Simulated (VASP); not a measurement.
# Li2Si (R-3m) in VASP: a series of runs, part 2 of 2

VASP 6.6.1. The steps go on from the part before.

## (5) Single point, PBEsol

This run uses another cell than the first one, of 18.02 Å³/atom, 1.125 times its volume.

INCAR

```
  PREC = Accurate
  ENCUT = 520
  EDIFF = 1E-7
  ISMEAR = -1
  SIGMA = 0.1
  LREAL = False
  LASPH = True
  NELM = 80
  ALGO = Normal
  ISIF = 2
  LWAVE = False
  LCHARG = False
  GGA = PS
  NBANDS = 19
```

KPOINTS

```
regular mesh
0
Gamma
  6 6 6
```

POSCAR

```
Li2Si
1.0
    2.2273833653      1.2859803861      6.2917836508
   -2.2273833653      1.2859803861      6.2917836508
    0.0000000000     -2.5719607722      6.2917836508
Li Si
4 2
Direct
    0.3590013400      0.3590013400      0.3590013400
    0.6409986600      0.6409986600      0.6409986600
    0.7949524500      0.7949524500      0.7949524500
    0.2050475500      0.2050475500      0.2050475500
    0.0614666400      0.0614666400      0.0614666400
    0.9385333600      0.9385333600      0.9385333600
```

Potentials or basis: VASP PAW PBE potentials, release 64 (Li_sv, Si).

The run is started by

```bash
cat potpaw_PBE.64/Li_sv/POTCAR potpaw_PBE.64/Si/POTCAR > POTCAR
mpirun -np 1 vasp_std > vasp.out
```

OUTCAR:

```text
PREC = Accurate
   ENCUT = 520
   EDIFF = 1E-7
   ISMEAR = -1
   LREAL = False
   LASPH = True
   NELM = 80
   ISIF = 2
   GGA = PS

 ion  position               nearest neighbor table
   1  0.359  0.359  0.359-   5 2.66   5 2.66   5 2.66
   2  0.641  0.641  0.641-   6 2.66   6 2.66   6 2.66
   3  0.795  0.795  0.795-   6 2.71   5 2.86   5 2.86   5 2.86
   4  0.205  0.205  0.205-   5 2.71   6 2.86   6 2.86   6 2.86
   5  0.061  0.061  0.061-   6 2.32   1 2.66   1 2.66   1 2.66   4 2.71   3 2.86   3 2.86   3 2.86

   6  0.939  0.939  0.939-   5 2.32   2 2.66   2 2.66   2 2.66   3 2.71   4 2.86   4 2.86   4 2.86

[... 735 lines left out ...]
  Total       -1.6861338     -1.6861338     -2.6567657      0.0000000      0.0000000      0.0000000
  in kB      -24.9832115    -24.9832115    -39.3649305      0.0000000      0.0000000      0.0000000
  external PRESSURE =     -29.7771178 kB  Pullay stress =       0.0000000 kB

 VOLUME and BASIS-vectors are now :
 -----------------------------------------------------------------------------
  energy-cutoff  :      520.00
  volume of cell :      108.13
      direct lattice vectors                 reciprocal lattice vectors
     2.227383365  1.285980386  6.291783651     0.224478645  0.129602806  0.052979147
    -2.227383365  1.285980386  6.291783651    -0.224478645  0.129602806  0.052979147
     0.000000000 -2.571960772  6.291783651     0.000000000 -0.259205612  0.052979147

 POSITION                                       TOTAL-FORCE (eV/Angst)
 -----------------------------------------------------------------------------------
      0.00000      0.00000      6.77628         0.000000      0.000000     -0.067699
      0.00000      0.00000     12.09907         0.000000     -0.000000      0.067699
      0.00000      0.00000     15.00501         0.000000      0.000000     -0.037218
      0.00000      0.00000      3.87034         0.000000      0.000000      0.037218
      0.00000      0.00000      1.16020         0.000000     -0.000000     -0.305089
      0.00000      0.00000     17.71515         0.000000      0.000000      0.305089
 -----------------------------------------------------------------------------------
    total drift:                                0.000000      0.000000     -0.000000

  FREE ENERGIE OF THE ION-ELECTRON SYSTEM (eV)
  ---------------------------------------------------
  free  energy   TOTEN  =       -20.6229968151 eV

  energy  without entropy=      -20.5963299999  energy(sigma->0) =      -20.60966341
```

OSZICAR:

```text
N       E                     dE             d eps       ncg     rms          rms(c)
DAV:   1     0.737668138607E+02    0.73767E+02   -0.85678E+03  1216   0.102E+03
DAV:   2    -0.561162372603E+01   -0.79378E+02   -0.76223E+02  1414   0.231E+02
DAV:   3    -0.201802512165E+02   -0.14569E+02   -0.14436E+02  2324   0.493E+01
DAV:   4    -0.209637834156E+02   -0.78353E+00   -0.78180E+00  1688   0.188E+01
DAV:   5    -0.210328969983E+02   -0.69114E-01   -0.69105E-01  1986   0.387E+00    0.404E+00
DAV:   6    -0.206751857393E+02    0.35771E+00   -0.39674E-01  1386   0.268E+00    0.224E+00
DAV:   7    -0.206243979905E+02    0.50788E-01   -0.22577E-01  1672   0.183E+00    0.720E-01
DAV:   8    -0.206236241311E+02    0.77386E-03   -0.49653E-02  1543   0.109E+00    0.255E-01
DAV:   9    -0.206230056936E+02    0.61844E-03   -0.68335E-03  1509   0.394E-01    0.158E-01
DAV:  10    -0.206229883161E+02    0.17378E-04   -0.10819E-03  1570   0.177E-01    0.453E-02
DAV:  11    -0.206229976920E+02   -0.93759E-05   -0.15951E-04  1700   0.647E-02    0.285E-02
DAV:  12    -0.206229980405E+02   -0.34849E-06   -0.93991E-06  2003   0.145E-02    0.270E-02
DAV:  13    -0.206229965565E+02    0.14840E-05   -0.24535E-06  1440   0.785E-03    0.624E-03
DAV:  14    -0.206229967256E+02   -0.16906E-06   -0.26108E-07  1488   0.261E-03    0.297E-03
DAV:  15    -0.206229968151E+02   -0.89572E-07   -0.17412E-08   812   0.820E-04
   1 F= -.20622997E+02 E0= -.20609663E+02  d E =-.266668E-01
```

stdout:

```text
POSCAR found type information on POSCAR LiSi
 POSCAR found :  2 types and       6 ions
 scaLAPACK will be used
 -----------------------------------------------------------------------------
|                                                                             |
|                                                                             |
|     You enforced a specific xc type in the INCAR file but a different       |
|     I HOPE YOU KNOW WHAT YOU ARE DOING!                                     |
|                                                                             |
 -----------------------------------------------------------------------------

 LDA part: xc-table for (Slater+PW92), standard interpolation
 POSCAR, INCAR and KPOINTS ok, starting setup
 FFT: planning ... GRIDC
 FFT: planning ... GRID_SOFT
 FFT: planning ... GRID
 WAVECAR not read
 entering main loop
```

Wall time 2.7 min (1 thread of Intel Xeon Platinum 8375C at 2.90GHz (Ice Lake), shared host); peak memory 0.36 GiB.

Results:

| Item | Value |
| --- | --- |
| Free energy | -20.6230 eV |
| Largest force | 0.305 eV/Å |
| Band gap on the k mesh | zero (band 10 reaches 4.25 eV, above the bottom of band 11 at 2.16 eV) |

Forces on the atoms (eV/Å):
```
Li   0.000  0.000 -0.068
Li   0.000  0.000  0.068
Li   0.000  0.000 -0.037
Li   0.000  0.000  0.037
Si   0.000  0.000 -0.305
Si   0.000  0.000  0.305
```

Levels at points of the mesh, in eV from the Fermi level:
| k point | band 8 | band 9 | band 10 | band 11 | band 12 | band 13 |
| --- | --- | --- | --- | --- | --- | --- |
| (0.00, 0.00, 0.00) | -0.63 | -0.63 | 1.46 | 1.46 | 2.22 | 2.72 |
| (0.50, 0.00, 0.00) | -2.20 | -1.72 | -1.12 | 0.27 | 1.44 | 2.34 |
| (0.50, 0.50, 0.00) | -2.29 | -1.95 | -1.07 | 1.28 | 1.97 | 2.06 |
| (0.50, 0.50, 0.50) | -0.77 | -0.77 | 0.85 | 2.00 | 2.00 | 2.47 |

Caveat: the cutoff is under 1.25 times the usual one of these potentials, so pressure, stress and relaxed cells hold a basis-set (Pulay) error; the PAW data sets were made with another functional, which shifts forces and pressure a little.

## (6) Single point, PBEsol

This run uses another cell than the first one, of 18.69 Å³/atom, 1.167 times its volume.

INCAR

```
SYSTEM = Li2Si
PREC = Accurate
ENCUT = 520
EDIFF = 1E-6
ISMEAR = -1
SIGMA = 0.1
LREAL = .False.
LASPH = .True.
NELM = 60
ALGO = Normal
ISIF = 2
LWAVE = .False.
LCHARG = .False.
GGA = PS
NBANDS = 19
```

KPOINTS

```
Automatic mesh
0
Gamma
  6 6 6
  0 0 0
```

POSCAR, as its differences from that of step 5:

```diff
@@ -2,5 +2,5 @@
 1.0
-    2.2273833653      1.2859803861      6.2917836508
-   -2.2273833653      1.2859803861      6.2917836508
-    0.0000000000     -2.5719607722      6.2917836508
+    2.2545492544      1.3016646195      6.3685202825
+   -2.2545492544      1.3016646195      6.3685202825
+    0.0000000000     -2.6033292390      6.3685202825
 Li Si
```

Potentials or basis: VASP PAW PBE potentials, release 64 (Li_sv, Si).

The run is started by

```bash
cat potpaw_PBE.64/Li_sv/POTCAR potpaw_PBE.64/Si/POTCAR > POTCAR
mpirun -np 1 vasp_std > vasp.out
```

OUTCAR:

```text
SYSTEM = Li2Si
   PREC = Accurate
   ENCUT = 520
   EDIFF = 1E-6
   ISMEAR = -1
   LREAL = .False.
   LASPH = .True.
   NELM = 60
   ISIF = 2
   GGA = PS

 ion  position               nearest neighbor table
   1  0.359  0.359  0.359-   5 2.69   5 2.69   5 2.69
   2  0.641  0.641  0.641-   6 2.69   6 2.69   6 2.69
   3  0.795  0.795  0.795-   6 2.74
   4  0.205  0.205  0.205-   5 2.74
   5  0.061  0.061  0.061-   6 2.35   1 2.69   1 2.69   1 2.69   4 2.74
[... 736 lines left out ...]
  -------------------------------------------------------------------------------------
  Total       -2.2697444     -2.2697444     -3.6520916      0.0000000      0.0000000     -0.0000000
  in kB      -32.4294005    -32.4294005    -52.1799465      0.0000000      0.0000000     -0.0000000
  external PRESSURE =     -39.0129158 kB  Pullay stress =       0.0000000 kB

 VOLUME and BASIS-vectors are now :
 -----------------------------------------------------------------------------
  energy-cutoff  :      520.00
  volume of cell :      112.14
      direct lattice vectors                 reciprocal lattice vectors
     2.254549254  1.301664619  6.368520282     0.221773820  0.128041174  0.052340782
    -2.254549254  1.301664619  6.368520282    -0.221773820  0.128041174  0.052340782
     0.000000000 -2.603329239  6.368520282     0.000000000 -0.256082349  0.052340782

 POSITION                                       TOTAL-FORCE (eV/Angst)
 -----------------------------------------------------------------------------------
      0.00000      0.00000      6.85892         0.000000     -0.000000     -0.056800
      0.00000      0.00000     12.24664         0.000000     -0.000000      0.056800
      0.00000      0.00000     15.18801         0.000000      0.000000     -0.046107
      0.00000      0.00000      3.91755         0.000000     -0.000000      0.046107
      0.00000      0.00000      1.17435         0.000000     -0.000000     -0.488657
      0.00000      0.00000     17.93121         0.000000      0.000000      0.488657
 -----------------------------------------------------------------------------------
    total drift:                                0.000000      0.000000     -0.000000

  FREE ENERGIE OF THE ION-ELECTRON SYSTEM (eV)
  ---------------------------------------------------
  free  energy   TOTEN  =       -20.5389772171 eV

  energy  without entropy=      -20.5112194752  energy(sigma->0) =      -20.52509835
```

OSZICAR:

```text
N       E                     dE             d eps       ncg     rms          rms(c)
DAV:   1     0.732532293459E+02    0.73253E+02   -0.83842E+03  1216   0.100E+03
DAV:   2    -0.556337502939E+01   -0.78817E+02   -0.75852E+02  1402   0.230E+02
DAV:   3    -0.200341453602E+02   -0.14471E+02   -0.14336E+02  2355   0.489E+01
DAV:   4    -0.208543983972E+02   -0.82025E+00   -0.81855E+00  1677   0.192E+01
DAV:   5    -0.209354526346E+02   -0.81054E-01   -0.81043E-01  1987   0.426E+00    0.392E+00
DAV:   6    -0.205906127053E+02    0.34484E+00   -0.37520E-01  1397   0.264E+00    0.217E+00
DAV:   7    -0.205402688338E+02    0.50344E-01   -0.22061E-01  1669   0.178E+00    0.695E-01
DAV:   8    -0.205395979892E+02    0.67084E-03   -0.49469E-02  1555   0.107E+00    0.251E-01
DAV:   9    -0.205389439804E+02    0.65401E-03   -0.62938E-03  1517   0.385E-01    0.160E-01
DAV:  10    -0.205389710165E+02   -0.27036E-04   -0.96455E-04  1637   0.169E-01    0.469E-02
DAV:  11    -0.205389767487E+02   -0.57322E-05   -0.14113E-04  1673   0.615E-02    0.236E-02
DAV:  12    -0.205389772171E+02   -0.46842E-06   -0.94108E-06  2028   0.145E-02
   1 F= -.20538977E+02 E0= -.20525098E+02  d E =-.277577E-01
```

stdout:

```text
POSCAR found type information on POSCAR LiSi
 POSCAR found :  2 types and       6 ions
 scaLAPACK will be used
 -----------------------------------------------------------------------------
|                                                                             |
|                                                                             |
|     You enforced a specific xc type in the INCAR file but a different       |
|     I HOPE YOU KNOW WHAT YOU ARE DOING!                                     |
|                                                                             |
 -----------------------------------------------------------------------------

 LDA part: xc-table for (Slater+PW92), standard interpolation
 POSCAR, INCAR and KPOINTS ok, starting setup
 FFT: planning ... GRIDC
 FFT: planning ... GRID_SOFT
 FFT: planning ... GRID
 WAVECAR not read
 entering main loop
```

It took 2.3 min on 1 thread of Intel Xeon Platinum 8375C at 2.90GHz (Ice Lake), shared host; peak memory 0.36 GiB.

What came out:

| Item | Value |
| --- | --- |
| Free energy | -20.5390 eV |
| Largest force | 0.489 eV/Å |
| Band gap on the k mesh | zero (band 10 reaches 4.01 eV, above the bottom of band 11 at 1.99 eV) |

Forces in eV/Å, atoms in the order of the input:
```
Li   0.000  0.000 -0.057
Li   0.000  0.000  0.057
Li   0.000  0.000 -0.046
Li   0.000  0.000  0.046
Si   0.000  0.000 -0.489
Si   0.000  0.000  0.489
```

Caveat: the cutoff is under 1.25 times the usual one of these potentials, so pressure, stress and relaxed cells hold a basis-set (Pulay) error; the PAW data sets were made with another functional, which shifts forces and pressure a little.

## (7) Overview

| cell | gap on the mesh (eV) | largest force (eV/Å) |
| --- | --- | --- |
| a = 6.535 Å, angles 38.3°, 6 atoms | none | 0.44 |
| a = 6.625 Å, angles 38.3°, 6 atoms | none | 0.15 |
| a = 6.712 Å, angles 38.3°, 6 atoms | none | 0.09 |
| a = 6.797 Å, angles 38.3°, 6 atoms | none | 0.31 |
| a = 6.880 Å, angles 38.3°, 6 atoms | none | 0.49 |

Alike in all rows: task single point; level PBEsol; potentials or basis VASP PAW PBE potentials, release 64 (Li_sv, Si); no spin polarisation; k mesh 6 × 6 × 6; cutoff (eV) 520; smearing fermi-dirac 0.1 eV.

Caveats: the cutoff is under 1.25 times the usual one of these potentials, so pressure, stress and relaxed cells hold a basis-set (Pulay) error; the PAW data sets were made with another functional, which shifts forces and pressure a little.

Total energies depend on the potentials used, so only differences within one code and one set of settings carry meaning.
